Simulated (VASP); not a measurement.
# A VASP study of LaAsRuO (LDA): structure first, properties next, part 2 of 8

Wanted: the relaxed cell of LaAsRuO and its properties. The start is a computed cell from the Materials Project.

VASP 6.6.1; LDA, no spin polarisation; plane waves and PAW (La, As, Ru_pv, O).

Still holding for the runs below: This run has no spin polarisation, although Ru can carry a moment. The k-mesh is coarse for a metal.

So far. Step 2 (Full relaxation (LDA)): It ends with a largest force of 0.007 eV/Å and a pressure of -0.07 GPa.

## (3) Second relaxation

A relaxation keeps the plane waves of the cell it began with, so it is repeated from the new cell, on a basis made for it.

The input, INCAR:

```
SYSTEM = LaAsRuO
PREC = Accurate
ENCUT = 520
EDIFF = 1E-06
NELM = 100
ISMEAR = 0
SIGMA = 0.05
LREAL = .FALSE.
ALGO = Normal
GGA = CA
NBANDS = 44
LASPH = .TRUE.
LORBIT = 11
LWAVE = .FALSE.
LCHARG = .FALSE.
KPAR = 4
IBRION = 2
NSW = 60
ISIF = 3
EDIFFG = -0.01
```

The input, POSCAR:

```
LaAsRuO
1.0
    4.0805177446      0.0000000000      0.0000000000
    0.0000000000      4.0805177446      0.0000000000
    0.0000000000      0.0000000000      8.7125498429
La As Ru O
2 2 2 2
Direct
    0.0000000000      0.5000000000      0.7903688671
    0.5000000000      0.0000000000      0.2096311329
    0.0000000000      0.5000000000      0.4321408285
    0.5000000000      0.0000000000      0.5678591715
    0.0000000000      0.0000000000      0.0000000000
    0.5000000000      0.5000000000      0.0000000000
    0.0000000000      0.0000000000      0.5000000000
    0.5000000000      0.5000000000      0.5000000000
```

The input, KPOINTS:

```
Automatic mesh
0
Gamma
6 6 3
0 0 0
```

The projector-augmented-wave data sets are La, As, Ru_pv and O (LDA family, release 64).

Launch:

```bash
> mpirun -np 4 vasp_std
```

Output:

```text
[... set-up lines as in an earlier step ...]
 entering main loop
       N       E                     dE             d eps       ncg     rms          rms(c)
DAV:   1     0.930924871676E+03    0.93092E+03   -0.31382E+04  1920   0.239E+03
DAV:   2     0.140651407831E+03   -0.79027E+03   -0.76441E+03  2040   0.497E+02
DAV:   3    -0.190338699722E+02   -0.15969E+03   -0.15416E+03  2544   0.232E+02
DAV:   4    -0.564635225208E+02   -0.37430E+02   -0.36340E+02  3244   0.756E+01
DAV:   5    -0.612578649244E+02   -0.47943E+01   -0.47054E+01  3368   0.285E+01    0.154E+01
DAV:   6    -0.582816919904E+02    0.29762E+01   -0.85621E+01  2704   0.223E+01    0.137E+01
DAV:   7    -0.571179248151E+02    0.11638E+01   -0.32844E+01  2984   0.284E+01    0.779E+00
DAV:   8    -0.562651498840E+02    0.85277E+00   -0.82954E+00  3264   0.135E+01    0.325E+00
DAV:   9    -0.562342989268E+02    0.30851E-01   -0.86310E-01  2912   0.432E+00    0.120E+00
DAV:  10    -0.562101851161E+02    0.24114E-01   -0.18348E-01  3104   0.262E+00    0.295E-01
DAV:  11    -0.562113610995E+02   -0.11760E-02   -0.17438E-02  3072   0.701E-01    0.201E-01
DAV:  12    -0.562110001272E+02    0.36097E-03   -0.22185E-03  3136   0.284E-01    0.496E-02
DAV:  13    -0.562109919002E+02    0.82271E-05   -0.37072E-04  3168   0.114E-01    0.230E-02
DAV:  14    -0.562109929399E+02   -0.10398E-05   -0.36430E-05  3312   0.337E-02    0.954E-03
DAV:  15    -0.562109929823E+02   -0.42341E-07   -0.17310E-06  1656   0.112E-02
   1 F= -.56210993E+02 E0= -.56207876E+02  d E =-.562110E+02
 curvature:   0.00 expect dE= 0.000E+00 dE for cont linesearch  0.000E+00
 trial: gam= 0.00000 g(F)=  0.751E-05 g(S)=  0.523E-04 ort = 0.000E+00 (trialstep = 0.100E+01)
 search vector abs. value=  0.598E-04
 reached required accuracy - stopping structural energy minimisation
```

It took 26 s on 4 MPI ranks of Intel Xeon 6975P-C (Granite Rapids), shared host; peak memory 1.1 GiB.

OUTCAR, selected parts (step 3):

```text
  LATTYP: Found a simple tetragonal cell.
 ALAT       =     4.0805177446
 C/A-ratio  =     2.1351579354

 Found     20 irreducible k-points:

   dimension x,y,z NGX =    30 NGY =   30 NGZ =   70
   dimension x,y,z NGXF=    60 NGYF=   60 NGZF=  140

   ENCUT  =  520.0 eV  38.22 Ry    6.18 a.u.   7.59  7.59 16.20*2*pi/ulx,y,z

   NELECT =      72.0000    total number of electrons

 E-fermi :   8.2777

 k-point     1 :       0.0000    0.0000    0.0000
  band No.  band energies     occupation
    ...
     31       6.3083      2.00000
     32       7.2618      2.00000
     33       7.8436      2.00000
     34       7.8576      2.00000
     35       7.8576      2.00000
     36       8.6336      0.00000
     37       9.7308      0.00000
     38      10.0572      0.00000
     39      10.0572      0.00000
     40      10.3051      0.00000
    ...

 k-point     2 :       0.1667    0.0000    0.0000
  band No.  band energies     occupation
    ...
     31       6.5301      2.00000
     32       7.1655      2.00000
     33       7.5801      2.00000
     34       7.6712      2.00000
     35       8.2115      1.93897
     36       8.5466      0.00000
     37       9.1596      0.00000
     38       9.5970      0.00000
     39       9.7267      0.00000
     40       9.9701      0.00000
    ...

  Total       -0.0475370     -0.0475370     -0.0644656      0.0000000     -0.0000000      0.0000000
  in kB       -0.5250086     -0.5250086     -0.7119713      0.0000000     -0.0000000      0.0000000
  external PRESSURE =      -0.5873295 kB  Pullay stress =       0.0000000 kB

  energy-cutoff  :      520.00
  volume of cell :      145.07
      direct lattice vectors                 reciprocal lattice vectors
     4.080517745  0.000000000  0.000000000     0.245066941  0.000000000  0.000000000
     0.000000000  4.080517745  0.000000000     0.000000000  0.245066941  0.000000000
     0.000000000  0.000000000  8.712549843     0.000000000  0.000000000  0.114776962

 POSITION                                       TOTAL-FORCE (eV/Angst)
 -----------------------------------------------------------------------------------
      0.00000      2.04026      6.88613        -0.000000     -0.000000     -0.006316
      2.04026      0.00000      1.82642         0.000000      0.000000      0.006316
      0.00000      2.04026      3.76505         0.000000      0.000000     -0.006163
      2.04026      0.00000      4.94750         0.000000      0.000000      0.006163
      0.00000      0.00000      0.00000         0.000000     -0.000000      0.000000
      2.04026      2.04026      0.00000        -0.000000      0.000000      0.000000
      0.00000      0.00000      4.35627         0.000000      0.000000      0.000000
      2.04026      2.04026      4.35627         0.000000     -0.000000      0.000000
 -----------------------------------------------------------------------------------
    total drift:                                0.000000      0.000000      0.000000

  FREE ENERGIE OF THE ION-ELECTRON SYSTEM (eV)
  ---------------------------------------------------
  free  energy   TOTEN  =       -56.2109929823 eV

  energy  without entropy=      -56.2047597657  energy(sigma->0) =      -56.20787637

 total charge
# of ion       s       p       d       f       tot
--------------------------------------------------
    1        2.060   5.538   1.016   0.312   8.925
    2        2.060   5.538   1.016   0.312   8.925
    3        1.362   1.209   0.091   0.000   2.662
    4        1.362   1.209   0.091   0.000   2.662
    5        0.384   6.086   6.322   0.000  12.792
    6        0.384   6.086   6.322   0.000  12.792
    7        1.613   3.305   0.000   0.000   4.918
    8        1.613   3.305   0.000   0.000   4.918
--------------------------------------------------
tot         10.838  32.275  14.857   0.625  58.595

[... 5 parts as in an earlier step ...]

[... 6 further parts left out ...]
```

CONTCAR:

```
LaAsRuO
   1.00000000000000
     4.0805177445999998    0.0000000000000000    0.0000000000000000
     0.0000000000000000    4.0805177445999998    0.0000000000000000
     0.0000000000000000    0.0000000000000000    8.7125498428999997
  La              As              Ru              O
     2     2     2     2
Direct
     0.0000000000000000    0.5000000000000000    0.7903688670999998
     0.5000000000000000    0.0000000000000000    0.2096311329000002
     0.0000000000000000    0.5000000000000000    0.4321408285000032
     0.5000000000000000    0.0000000000000000    0.5678591714999968
     0.0000000000000000    0.0000000000000000    0.0000000000000000
     0.5000000000000000    0.5000000000000000    0.0000000000000000
     0.0000000000000000    0.0000000000000000    0.5000000000000000
     0.5000000000000000    0.5000000000000000    0.5000000000000000
```

Little changed from the start: no atom moved by 0.005 Å and no cell edge by 0.1 %.

Numbers from this step:

| Property | Result |
| --- | --- |
| free energy (TOTEN) | -56.2110 eV |
| energy at zero smearing | -56.2079 eV |
| pressure | -0.05873 GPa |
| SCF cycles over all ionic steps | 15 |

It ends with a largest force of 0.006 eV/Å and a pressure of -0.06 GPa. The volume moved by under 0.01 %: the run met its threshold at the first step.

## (4) Density, ELF and potential (LDA)

The relaxed cell gets a fresh self-consistent run, on a basis set for its own volume, to fix the density and to check the remaining stress.

INCAR: that of step 3 with these lines changed.

```diff
@@ -14,7 +14,5 @@
 LWAVE = .FALSE.
-LCHARG = .FALSE.
-KPAR = 4
-IBRION = 2
-NSW = 60
-ISIF = 3
-EDIFFG = -0.01
+LCHARG = .TRUE.
+ISIF = 2
+LELF = .TRUE.
+LVHAR = .TRUE.
```

POSCAR is that of step 3.

KPOINTS is that of step 3.

Launch:

```bash
> mpirun -np 4 vasp_std
```

Output:

```text
[banner, memory and clock lines left out]
running    4 mpi-ranks, on    1 nodes
 distrk:  each k-point on    4 cores,    1 groups
 distr:  one band on    1 cores,    4 groups

 POSCAR found type information on POSCAR LaAsRuO
 POSCAR found :  4 types and       8 ions
 LDA part: xc-table for (Slater(with rela. corr.)+CA(PZ))
 , standard interpolation
 POSCAR, INCAR and KPOINTS ok, starting setup
 FFT: planning ... GRIDC
 FFT: planning ... GRID_SOFT
 FFT: planning ... GRID
 WAVECAR not read
 entering main loop
       N       E                     dE             d eps       ncg     rms          rms(c)
DAV:   1     0.930924871680E+03    0.93092E+03   -0.31382E+04  1920   0.239E+03
[... 1 cycle as in an earlier step ...]
DAV:   3    -0.190338699720E+02   -0.15969E+03   -0.15416E+03  2544   0.232E+02
DAV:   4    -0.564635225196E+02   -0.37430E+02   -0.36340E+02  3244   0.756E+01
DAV:   5    -0.612578649252E+02   -0.47943E+01   -0.47054E+01  3368   0.285E+01    0.154E+01
DAV:   6    -0.582816919914E+02    0.29762E+01   -0.85621E+01  2704   0.223E+01    0.137E+01
DAV:   7    -0.571179248139E+02    0.11638E+01   -0.32844E+01  2984   0.284E+01    0.779E+00
DAV:   8    -0.562651498851E+02    0.85277E+00   -0.82954E+00  3264   0.135E+01    0.325E+00
DAV:   9    -0.562342989275E+02    0.30851E-01   -0.86310E-01  2912   0.432E+00    0.120E+00
DAV:  10    -0.562101851172E+02    0.24114E-01   -0.18348E-01  3104   0.262E+00    0.295E-01
DAV:  11    -0.562113611000E+02   -0.11760E-02   -0.17438E-02  3072   0.701E-01    0.201E-01
DAV:  12    -0.562110001282E+02    0.36097E-03   -0.22185E-03  3136   0.284E-01    0.496E-02
DAV:  13    -0.562109919015E+02    0.82267E-05   -0.37072E-04  3168   0.114E-01    0.230E-02
DAV:  14    -0.562109929400E+02   -0.10385E-05   -0.36430E-05  3312   0.337E-02    0.954E-03
DAV:  15    -0.562109929819E+02   -0.41872E-07   -0.17310E-06  1656   0.112E-02
   1 F= -.56210993E+02 E0= -.56207876E+02  d E =-.623322E-02
```

The job ended after 28 s (4 MPI ranks; peak memory 0.75 GiB; 86 s of CPU time).

OUTCAR, selected parts (step 4):

```text
 Found     20 irreducible k-points:

   NELECT =      72.0000    total number of electrons

 E-fermi :   8.2777

  Total       -0.0475370     -0.0475370     -0.0644656      0.0000000     -0.0000000      0.0000000
  in kB       -0.5250086     -0.5250086     -0.7119718      0.0000000     -0.0000000      0.0000000
  external PRESSURE =      -0.5873297 kB  Pullay stress =       0.0000000 kB

 POSITION                                       TOTAL-FORCE (eV/Angst)
 -----------------------------------------------------------------------------------
      0.00000      2.04026      6.88613         0.000000      0.000000     -0.006316
      2.04026      0.00000      1.82642         0.000000     -0.000000      0.006316
      0.00000      2.04026      3.76505         0.000000     -0.000000     -0.006163
      2.04026      0.00000      4.94750         0.000000      0.000000      0.006163
      0.00000      0.00000      0.00000         0.000000      0.000000      0.000000
      2.04026      2.04026      0.00000         0.000000     -0.000000      0.000000
      0.00000      0.00000      4.35627         0.000000     -0.000000      0.000000
      2.04026      2.04026      4.35627         0.000000      0.000000      0.000000
 -----------------------------------------------------------------------------------
    total drift:                                0.000000      0.000000      0.000000

  FREE ENERGIE OF THE ION-ELECTRON SYSTEM (eV)
  ---------------------------------------------------
  free  energy   TOTEN  =       -56.2109929819 eV

  energy  without entropy=      -56.2047597653  energy(sigma->0) =      -56.20787637

[... 17 parts as in an earlier step ...]
```

This step gave:

```
SCF cycles : 15
```

Valence electrons inside each PAW sphere by angular momentum. Sphere charges, by row:

```
atom  s (e)  p (e)  d (e)  f (e)  tot (e)
 La1   2.06  5.538  1.016  0.312    8.925
 La2   2.06  5.538  1.016  0.312    8.925
 As3  1.362  1.209  0.091      0    2.662
 As4  1.362  1.209  0.091      0    2.662
 Ru5  0.384  6.086  6.322      0    12.79
 Ru6  0.384  6.086  6.322      0    12.79
  O7  1.613  3.305      0      0    4.918
  O8  1.613  3.305      0      0    4.918
```

Electrostatic potential energy in the ac plane at fractional y = 0.000, with atoms of La and As and Ru and O within 0.2 Å of it. With pseudopotentials it is smooth inside the atoms' cores, unlike the true potential.

Values in eV, 24 rows by 14 columns, each cell a mean:
```
-63 -57 -40 -17   0   3   4   4   4   2  -4 -23 -48 -59
-44 -38 -20  -5   2   4   4   5   4   3   0  -9 -28 -40
-14 -10  -2   1   3   4   5   5   5   4   3   1  -5 -11
  0   1   2   3   4   4   5   5   5   4   4   3   1   1
  1   2   2   3   4   4   4   5   4   4   3   3   2   2
  2   2   2   3   3   4   4   4   4   3   3   3   2   2
  2   2   2   2   2   1   1   1   1   2   2   2   2   2
  2   2   2   1  -2  -5 -12 -14  -9  -4   0   1   2   2
  2   2   1  -1 -10 -28 -42 -43 -39 -23  -5  -1   2   2
 -3  -1   0  -4 -24 -46 -37 -29 -44 -43 -12  -3   0  -2
-39 -26  -5  -5 -26 -47 -33 -23 -42 -45 -14  -4 -11 -31
-54 -53 -15  -4 -13 -35 -47 -47 -45 -29  -7  -4 -31 -55
-54 -43  -8  -1  -3  -7 -17 -20 -13  -6  -1  -1 -21 -48
-14  -7   0   1   1  -1  -2  -2  -2   0   1   1  -2 -10
  2   2   2   1   0  -1  -2  -2  -2  -1   1   2   2   2
  3   2   1   0  -4  -7 -11 -12  -9  -6  -2   0   2   2
  2   1  -1  -4 -12 -24 -41 -45 -35 -21  -8  -3   0   2
  2   1  -3  -9 -29 -59 -77 -79 -73 -51 -18  -7  -1   1
  1   0  -4 -12 -43 -73 -79 -79 -79 -68 -27  -9  -1   1
  1   0  -3 -10 -35 -67 -79 -79 -78 -60 -22  -8  -1   1
 -4  -3  -3  -6 -18 -37 -58 -62 -51 -31 -11  -5  -3  -4
-30 -25 -12  -5  -6 -11 -18 -20 -16 -10  -5  -6 -18 -27
-56 -50 -33 -13  -2  -2  -3  -3  -2  -2  -4 -18 -41 -52
-67 -62 -44 -22  -1   1   2   2   2   1  -6 -28 -53 -63
```
Columns run along a (4.1 Å; values clipped at the 3rd and 97th percentile), rows up along c (8.7 Å). Atoms in or near the plane, at fractional coordinates: La at (0.50, 0.21), As at (0.50, 0.57), Ru at (0.00, 0.00), O at (0.00, 0.50).

Valence density in the ac plane at fractional y = 0.000, with atoms of La and As and Ru and O within 0.2 Å of it. It is the smooth field of the valence electrons, not physical close to the nuclei.

Ten steps, logarithmic in the rise over the least value, from '_' (-0.1 e/Å³) to '@' (7.9 e/Å³), each cell a mean:
```
@@@@##++--::::::::::==**%%@@
%%##++==::::::::::::--==**##
++==----::::......::::--==++
----::::::..........::::::--
::::::::..............::::::
..........::::::::::........
......::::::------::::::....
....::::----======--::::::..
::::::--============----::::
++====--====--..--====--==++
%%##++======::__--======**##
@@@@**================++##@@
@@%%**==--==========--==##%%
**++==--::----------::--++**
----::::::::------::::::----
::::::::----======--::::::::
....::--==++******++--::::..
..::::--++**********++--::..
::::--==****++--****++==::::
::::--==******++****++==--::
====--==++********++====--==
****++======++++++======++**
@@%%##++------------==++##%%
@@@@%%++----::::::--==**%%@@
```
Columns run along a (4.1 Å), rows up along c (8.7 Å). Atoms in or near the plane, at fractional coordinates: La at (0.50, 0.21), As at (0.50, 0.57), Ru at (0.00, 0.00), O at (0.00, 0.50).

ELF in the ac plane at fractional y = 0.000, with atoms of La and As and Ru and O within 0.2 Å of it. It is the smooth field of the valence electrons, not physical close to the nuclei.

Ten even steps from '_' (0.02) to '@' (0.96), each cell a mean:
```
..--==--::::......::::--==::
====--::::..........::--====
------::::..........::::----
------::....______..::::----
::::::....__________....::::
..........::--==--::........
______::++##%%%%%%##--..____
____..--##@@@@@@@@@@**::____
--::::--##@@@@@@@@@@**--..::
##**==--##%%%%%%%%%%++--++##
%%%%##==**##########++++%%%%
++####++++%%@@@@%%##==++%%**
##%%##==--##@@@@@@**--==%%##
%%%%++::::++####**==..::**%%
++==..__..::----::..____::==
..______::--++++==--..______
______::**##%%%%%%##++..____
____..++%%%%####%%%%##==____
....::++%%%%++==**%%%%==....
--::::==%%%%##**##%%##--::::
----::--**##%%%%%%##==::::--
------::--==++++++--::::----
::====--::........::::--==--
__..==--::::......::::----__
```
Columns run along a (4.1 Å), rows up along c (8.7 Å). Atoms in or near the plane, at fractional coordinates: La at (0.50, 0.21), As at (0.50, 0.57), Ru at (0.00, 0.00), O at (0.00, 0.50).

In this run the pressure is -0.06 GPa, small enough to go on.

(Part 2 of 8 ends here.)

[Lines on the potential files, build, host, timing and source positions are cut from VASP's logs without a mark.]

[Logs are printed without paths, hosts, clocks, repeated set-up lines and the standing remarks that a program may print on its own settings, such as how far it seeks lower states.]

[Hosts, paths, dates, database ids (printed as entryN), source tags and the programs' standing remarks are cut or masked in the printed files.]

[A measured line is paired with the nearest computed mode of its activity, which favours agreement.]

[In band tables of VASP the shares of atoms and orbitals are scaled to a sum of 1 inside the atoms' spheres.]
